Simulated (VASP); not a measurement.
# Be3Pd (I4/mmm) in VASP: single point with PBEsol

Aim: the single point of Be3Pd with PBEsol.

Everything below comes from runs of VASP 6.6.1. Logs are shortened: lines on timing, memory, paths and dates and some standing lists are left out, and cuts for length are marked.

## 1. The cell of the first run

Symmetry: I4/mmm, No. 139, tetragonal system. Conventional cell: a = 3.298 Å, b = 3.298 Å, c = 7.128 Å, α = 90.00°, β = 90.00°, γ = 90.00°. Within 3.1 Å of Be (site symmetry -4m2) lie 8 Be at 2.33 to 2.43 Å and 4 Pd at 2.43 Å. Within 3.1 Å of Be (site symmetry 4/mmm) lie 4 Pd at 2.33 Å and 8 Be at 2.43 Å. Within 3.1 Å of Pd (site symmetry 4/mmm) lie 12 Be at 2.33 to 2.43 Å.

## 2. Single point, PBEsol

Contents of INCAR:

```
  PREC = Accurate
  ENCUT = 630
  EDIFF = 1E-6
  ISMEAR = 0
  SIGMA = 0.05
  LREAL = False
  LASPH = True
  NELM = 120
  ALGO = Normal
  ISIF = 2
  LWAVE = False
  LCHARG = True
  GGA = PS
  LELF = True
  LVHAR = True
  NBANDS = 20
  GGA_COMPAT = False
```

Contents of KPOINTS:

```
regular mesh
0
Gamma
  8 8 10
```

Contents of POSCAR:

```
Be3Pd
1.0
    4.2590849131     -0.0069257121      0.0000001579
    1.7122506010      3.8997500102      0.0000001579
   -2.9856678436     -1.9464122055      2.3317631348
Be Pd
3 1
Direct
    0.7500000000      0.2500000000      0.5000000000
    0.2500000000      0.7500000000      0.5000000000
    0.5000000000      0.5000000000      0.0000000000
    0.0000000000      0.0000000000      0.0000000000
```

Potentials or basis: VASP PAW PBE potentials, release 64 (Be, Pd_sv_GW).

Run with:

```sh
> cat potpaw_PBE.64/Be/POTCAR potpaw_PBE.64/Pd_sv_GW/POTCAR > POTCAR
> mpirun -np 1 vasp_std > vasp.out
```

OUTCAR:

```text
PREC = Accurate
   ENCUT = 630
   EDIFF = 1E-6
   ISMEAR = 0
   LREAL = False
   LASPH = True
   NELM = 120
   ISIF = 2
   GGA = PS

 ion  position               nearest neighbor table
   1  0.750  0.250  0.500-   2 2.33   2 2.33   2 2.33   2 2.33   4 2.43   4 2.43   4 2.43   4 2.43

   2  0.250  0.750  0.500-   1 2.33   1 2.33   1 2.33   1 2.33   4 2.43   4 2.43   4 2.43   4 2.43

   3  0.500  0.500  0.000-   4 2.33   4 2.33   4 2.33   4 2.33
   4  0.000  0.000  0.000-   3 2.33   3 2.33   3 2.33   3 2.33   2 2.43   1 2.43   2 2.43   1 2.43
                             2 2.43   1 2.43   2 2.43   1 2.43

  LATTYP: Found a body centered tetragonal cell.
 ALAT       =     3.2976112728
 C/A-ratio  =     2.1616187956

  Lattice vectors:

 A1 = (   4.2590849131,  -0.0069257121,   0.0000001579)
 A2 = (   1.7122506010,   3.8997500102,   0.0000001579)
 A3 = (  -2.9856678436,  -1.9464122055,   2.3317631348)

Analysis of symmetry for initial positions (statically):
=====================================================================
 Subroutine PRICEL returns:
 Original cell was already a primitive cell.

 Routine SETGRP: Setting up the symmetry group for a
 body centered tetragonal supercell.

 Subroutine GETGRP returns: Found 16 space group operations
 (whereof 16 operations were pure point group operations)
 out of a pool of 16 trial point group operations.

The static configuration has the point symmetry D_4h.

Analysis of symmetry for dynamics (positions and initial velocities):
=====================================================================
 Subroutine PRICEL returns:
 Original cell was already a primitive cell.

 Routine SETGRP: Setting up the symmetry group for a
 body centered tetragonal supercell.

 Subroutine GETGRP returns: Found 16 space group operations
 (whereof 16 operations were pure point group operations)
 out of a pool of 16 trial point group operations.

The dynamic configuration has the point symmetry D_4h.

 Subroutine INISYM returns: Found 16 space group operations
 (whereof 16 operations are pure point group operations),
 and found     1 'primitive' translations

----------------------------------------------------------------------------------------

                                     Primitive cell

  volume of cell :      38.7568

  direct lattice vectors                    reciprocal lattice vectors
     4.259084913 -0.006925712  0.000000158     0.234624697 -0.103015914  0.214430005
     1.712250601  3.899750010  0.000000158     0.000416671  0.256243738  0.214430005
    -2.985667844 -1.946412205  2.331763135    -0.000000016 -0.000000010  0.428859998

  length of vectors
     4.259090544  4.259090544  4.259090544     0.334127602  0.334127602  0.428859998

  position of ions in fractional coordinates (direct lattice)
     0.750000000  0.250000000  0.500000000
     0.250000000  0.750000000  0.500000000
     0.500000000  0.500000000  0.000000000
     0.000000000  0.000000000  0.000000000

  ion indices of the primitive-cell ions
   primitive index   ion index
                 1           1
                 2           2
                 3           3
                 4           4

----------------------------------------------------------------------------------------

 KPOINTS: regular mesh

Automatic generation of k-mesh.
 Grid dimensions read from file:
 generate k-points for:    8    8   10

 Generating k-lattice:

  Cartesian coordinates                     Fractional coordinates (reciprocal lattice)
     0.029328087 -0.012876989  0.026803751     0.125000000  0.000000000  0.000000000
     0.000052084  0.032030467  0.026803751     0.000000000  0.125000000  0.000000000
    -0.000000002 -0.000000001  0.042886000    -0.000000000  0.000000000  0.100000000

  Length of vectors
     0.041765950  0.041765950  0.042886000

  Shift w.r.t. Gamma in fractional coordinates (k-lattice)
     0.000000000  0.000000000  0.000000000

 -----------------------------------------------------------------------------
|                                                                             |
|           W    W    AA    RRRRR   N    N  II  N    N   GGGG   !!!           |
|           W    W   A  A   R    R  NN   N  II  NN   N  G    G  !!!           |
|           W    W  A    A  R    R  N N  N  II  N N  N  G       !!!           |
|           W WW W  AAAAAA  RRRRR   N  N N  II  N  N N  G  GGG   !            |
|           WW  WW  A    A  R   R   N   NN  II  N   NN  G    G                |
|           W    W  A    A  R    R  N    N  II  N    N   GGGG   !!!           |
|                                                                             |
|     Your reciprocal lattice and k-lattice belong to different lattice       |
|     classes:                                                                |
|                                                                             |
|        The reciprocal lattice is body-centered tetragonal,                  |
|        whereas your k-lattice is base-centered monoclinic.                  |
|                                                                             |
|     Results are often still useful ...                                      |
|                                                                             |
 -----------------------------------------------------------------------------

 WARNING: IBZKPT: internal override: KBLOWUP is changed to .FALSE.
      ... skipping the blow-up phase ...

 Subroutine IBZKPT returns following result:
 ===========================================

 Found    169 irreducible k-points:

 Following reciprocal coordinates:
            Coordinates               Weight
  0.000000  0.000000  0.000000      1.000000
  0.125000 -0.000000  0.000000      4.000000
  0.250000 -0.000000  0.000000      4.000000
  0.375000 -0.000000  0.000000      4.000000
  0.500000 -0.000000  0.000000      4.000000
  0.125000  0.125000  0.000000      2.000000
[... 16 lines left out ...]
  0.125000  0.000000  0.100000      4.000000
  0.250000 -0.000000  0.100000      4.000000
 [... further k-points ...]
   k-points           NKPTS =    169   k-points in BZ     NKDIM =    169   number of bands    NBANDS=     20
   number of dos      NEDOS =    301   number of ions     NIONS =      4
   total plane-waves  NPLWV =  46656
   dimension x,y,z NGX =    36 NGY =   36 NGZ =   36
   dimension x,y,z NGXF=    72 NGYF=   72 NGZF=   72
   ions per type =               3   1
   NGX,Y,Z   is equivalent  to a cutoff of  14.05, 14.05, 14.05 a.u.
   NGXF,Y,Z  is equivalent  to a cutoff of  28.10, 28.10, 28.10 a.u.
 SYSTEM =  unknown system
   PREC   = accura    normal or accurate (medium, high low for compatibility)
   ISTART =      0    job   : 0-new  1-cont  2-samecut
   ICHARG =      2    charge: 1-file 2-atom 10-const
   ISPIN  =      1    spin polarized calculation?
   LNONCOLLINEAR =      F non collinear calculations
   LSORBIT =      F    spin-orbit coupling
   LASPH  =      T    aspherical Exc in radial PAW
   ENCUT  =  630.0 eV  46.30 Ry    6.80 a.u.   8.72  8.72  8.72*2*pi/ulx,y,z
   NELM   =    120;   NELMIN=  2; NELMDL= -5     # of ELM steps
   EDIFF  = 0.1E-05   stopping-criterion for ELM
   LREAL  =      F    real-space projection
   EDIFFG = 0.1E-04   stopping-criterion for IOM
   NSW    =      0    number of steps for IOM
   IBRION =     -1    ionic relax: 0-MD 1-quasi-New 2-CG
   NFREE  =      0    steps in history (QN), initial steepest desc. (CG)
   ISIF   =      2    stress and relaxation
   ISYM   =      2    0-nonsym 1-usesym 2-fastsym
   POTIM  = 0.5000    time-step for ionic-motion
   TEBEG  =    0.0;   TEEND  =   0.0 temperature during run
   PSTRESS=    0.0 pullay stress
   NELECT =      24.0000    total number of electrons
   NUPDOWN=      -1.0000    fix difference up-down
   EMIN   =  10.00;   EMAX   =-10.00  energy-range for DOS
   EFERMI =   0.00;   METHOD = LEGACY
   ISMEAR =     0;   SIGMA  =   0.05  broadening in eV -4-tet -1-fermi 0-gaus
   EFERMI_NEDOS =   21; number of points for ismear=-14 and -15
   IALGO  =     38    algorithm
   IMIX   =      4    mixing-type and parameters
     AMIX     =   0.40;   BMIX     =  1.00
     AMIX_MAG =   1.60;   BMIX_MAG =  1.00
  volume/ion in A,a.u.               =       9.69        65.39
  Fermi-wavevector in a.u.,A,eV,Ry     =   1.395392  2.636908 26.492142  1.947118
  Thomas-Fermi vector in A             =   2.518848
   LORBIT       =      0    0 simple, 1 ext, 2 COOP (PROOUT), +10 PAW based schemes
   GGA     = PS    functional components
   LHFCALC =     F    Hartree Fock is set to
   AEXX    =    0.0000 exact exchange contribution
   IVDW    =     0    specifies the selected vdW correction
   LEPSILON=     F    determine dielectric tensor
   LRPA    =     F    only Hartree local field effects (RPA)
 non-spin polarized calculation
 Gauss-broadening in eV      SIGMA  =   0.05
  energy-cutoff  :      630.00
  volume of cell :       38.76
 maximum number of plane-waves:      1415
   NGX = 17   NGY = 17   NGZ = 17

 number of electron      24.0000002 magnetization

 Free energy of the ion-electron system (eV)
  ---------------------------------------------------
  ext. energy  EPLUGINS =         0.00000000
  ---------------------------------------------------
  free energy    TOTEN  =       -17.86622687 eV

  energy without entropy =      -17.86497675  energy(sigma->0) =      -17.86560181

 E-fermi :   7.7411     XC(G=0): -11.7605

 val. band max:        7.7307913270   @ k =   0.2500  -0.0000   0.1000
 cond. band min:       7.7500109523   @ k =   0.2500   0.1250   0.2000
 fundamental gap:      0.0192196254
 Fermi energy:         7.7410685840

 k-point     1 :       0.0000    0.0000    0.0000
  band No.  band energies     occupation
      1     -77.7697      2.00000
      2     -43.5119      2.00000
      3     -43.5014      2.00000
      4     -43.5014      2.00000
      5      -2.3317      2.00000
      6       2.4510      2.00000
[... 12 lines left out ...]
     19      16.1374      0.00000
     20      19.3670      0.00000
[... 507 lines left out ...]
 k-point    24 :       0.2500   -0.0000    0.1000
  band No.  band energies     occupation
      1     -77.7685      2.00000
      2     -43.5247      2.00000
      3     -43.5103      2.00000
      4     -43.5022      2.00000
      5      -0.6574      2.00000
      6       1.8059      2.00000
[... 12 lines left out ...]
     19      17.5743      0.00000
     20      19.6301      0.00000

 [... further k-points ...]

------------------------ aborting loop because EDIFF is reached ----------------------------------------

  FORCE on cell =-STRESS in cart. coord.  units (eV):
  Direction    XX          YY          ZZ          XY          YZ          ZX
  --------------------------------------------------------------------------------------
  -------------------------------------------------------------------------------------
  Total        0.1219953      0.0506799     -0.0020310      0.0808550      0.0000000      0.0000000
  in kB        5.0431989      2.0950716     -0.0839593      3.3424895      0.0000002      0.0000003
  external PRESSURE =       2.3514371 kB  Pullay stress =       0.0000000 kB

 VOLUME and BASIS-vectors are now :
 -----------------------------------------------------------------------------
  energy-cutoff  :      630.00
  volume of cell :       38.76
      direct lattice vectors                 reciprocal lattice vectors
     4.259084913 -0.006925712  0.000000158     0.234624697 -0.103015914  0.214430005
     1.712250601  3.899750010  0.000000158     0.000416671  0.256243738  0.214430005
    -2.985667844 -1.946412205  2.331763135    -0.000000016 -0.000000010  0.428859998

 POSITION                                       TOTAL-FORCE (eV/Angst)
 -----------------------------------------------------------------------------------
      2.12954     -0.00346      1.16588        -0.000000     -0.000000     -0.000000
      0.85613      1.94987      1.16588         0.000000      0.000000      0.000000
      2.98567      1.94641      0.00000        -0.000000      0.000000     -0.000000
      0.00000      0.00000      0.00000        -0.000000      0.000000     -0.000000
 -----------------------------------------------------------------------------------
    total drift:                                0.000000      0.000000      0.000000

  FREE ENERGIE OF THE ION-ELECTRON SYSTEM (eV)
  ---------------------------------------------------
  free  energy   TOTEN  =       -17.8662268744 eV

  energy  without entropy=      -17.8649767526  energy(sigma->0) =      -17.86560181
```

It took 88 s on 1 thread of Intel Xeon 6975P-C (Granite Rapids), shared host; peak memory 0.36 GiB.

Results:

```yaml
Free_energy: -17.8662 eV
Pressure: 0.2 GPa
Band_gap_on_the_k_mesh: zero (bands 12 and 13 overlap by 4.73 eV)
```

Stress tensor (GPa, compression positive):
```
 0.50  0.33  0.00
 0.33  0.21  0.00
 0.00  0.00 -0.01
```

Levels at points of the mesh, in eV from the Fermi level:
| k point | band 10 | band 11 | band 12 | band 13 | band 14 | band 15 |
| --- | --- | --- | --- | --- | --- | --- |
| (0.00, 0.00, 0.00) | -3.52 | -1.82 | 3.38 | 3.38 | 4.06 | 4.06 |
| (0.50, 0.00, 0.00) | -3.82 | -2.32 | -0.90 | 1.54 | 4.28 | 5.60 |
| (0.50, 0.50, 0.00) | -3.47 | -2.72 | -2.62 | -1.05 | 3.81 | 3.94 |
| (0.50, 0.50, 0.50) | -3.64 | -3.48 | -0.32 | -0.32 | 6.75 | 7.78 |

Caveat: the PAW data sets were made with another functional, which shifts forces and pressure a little.
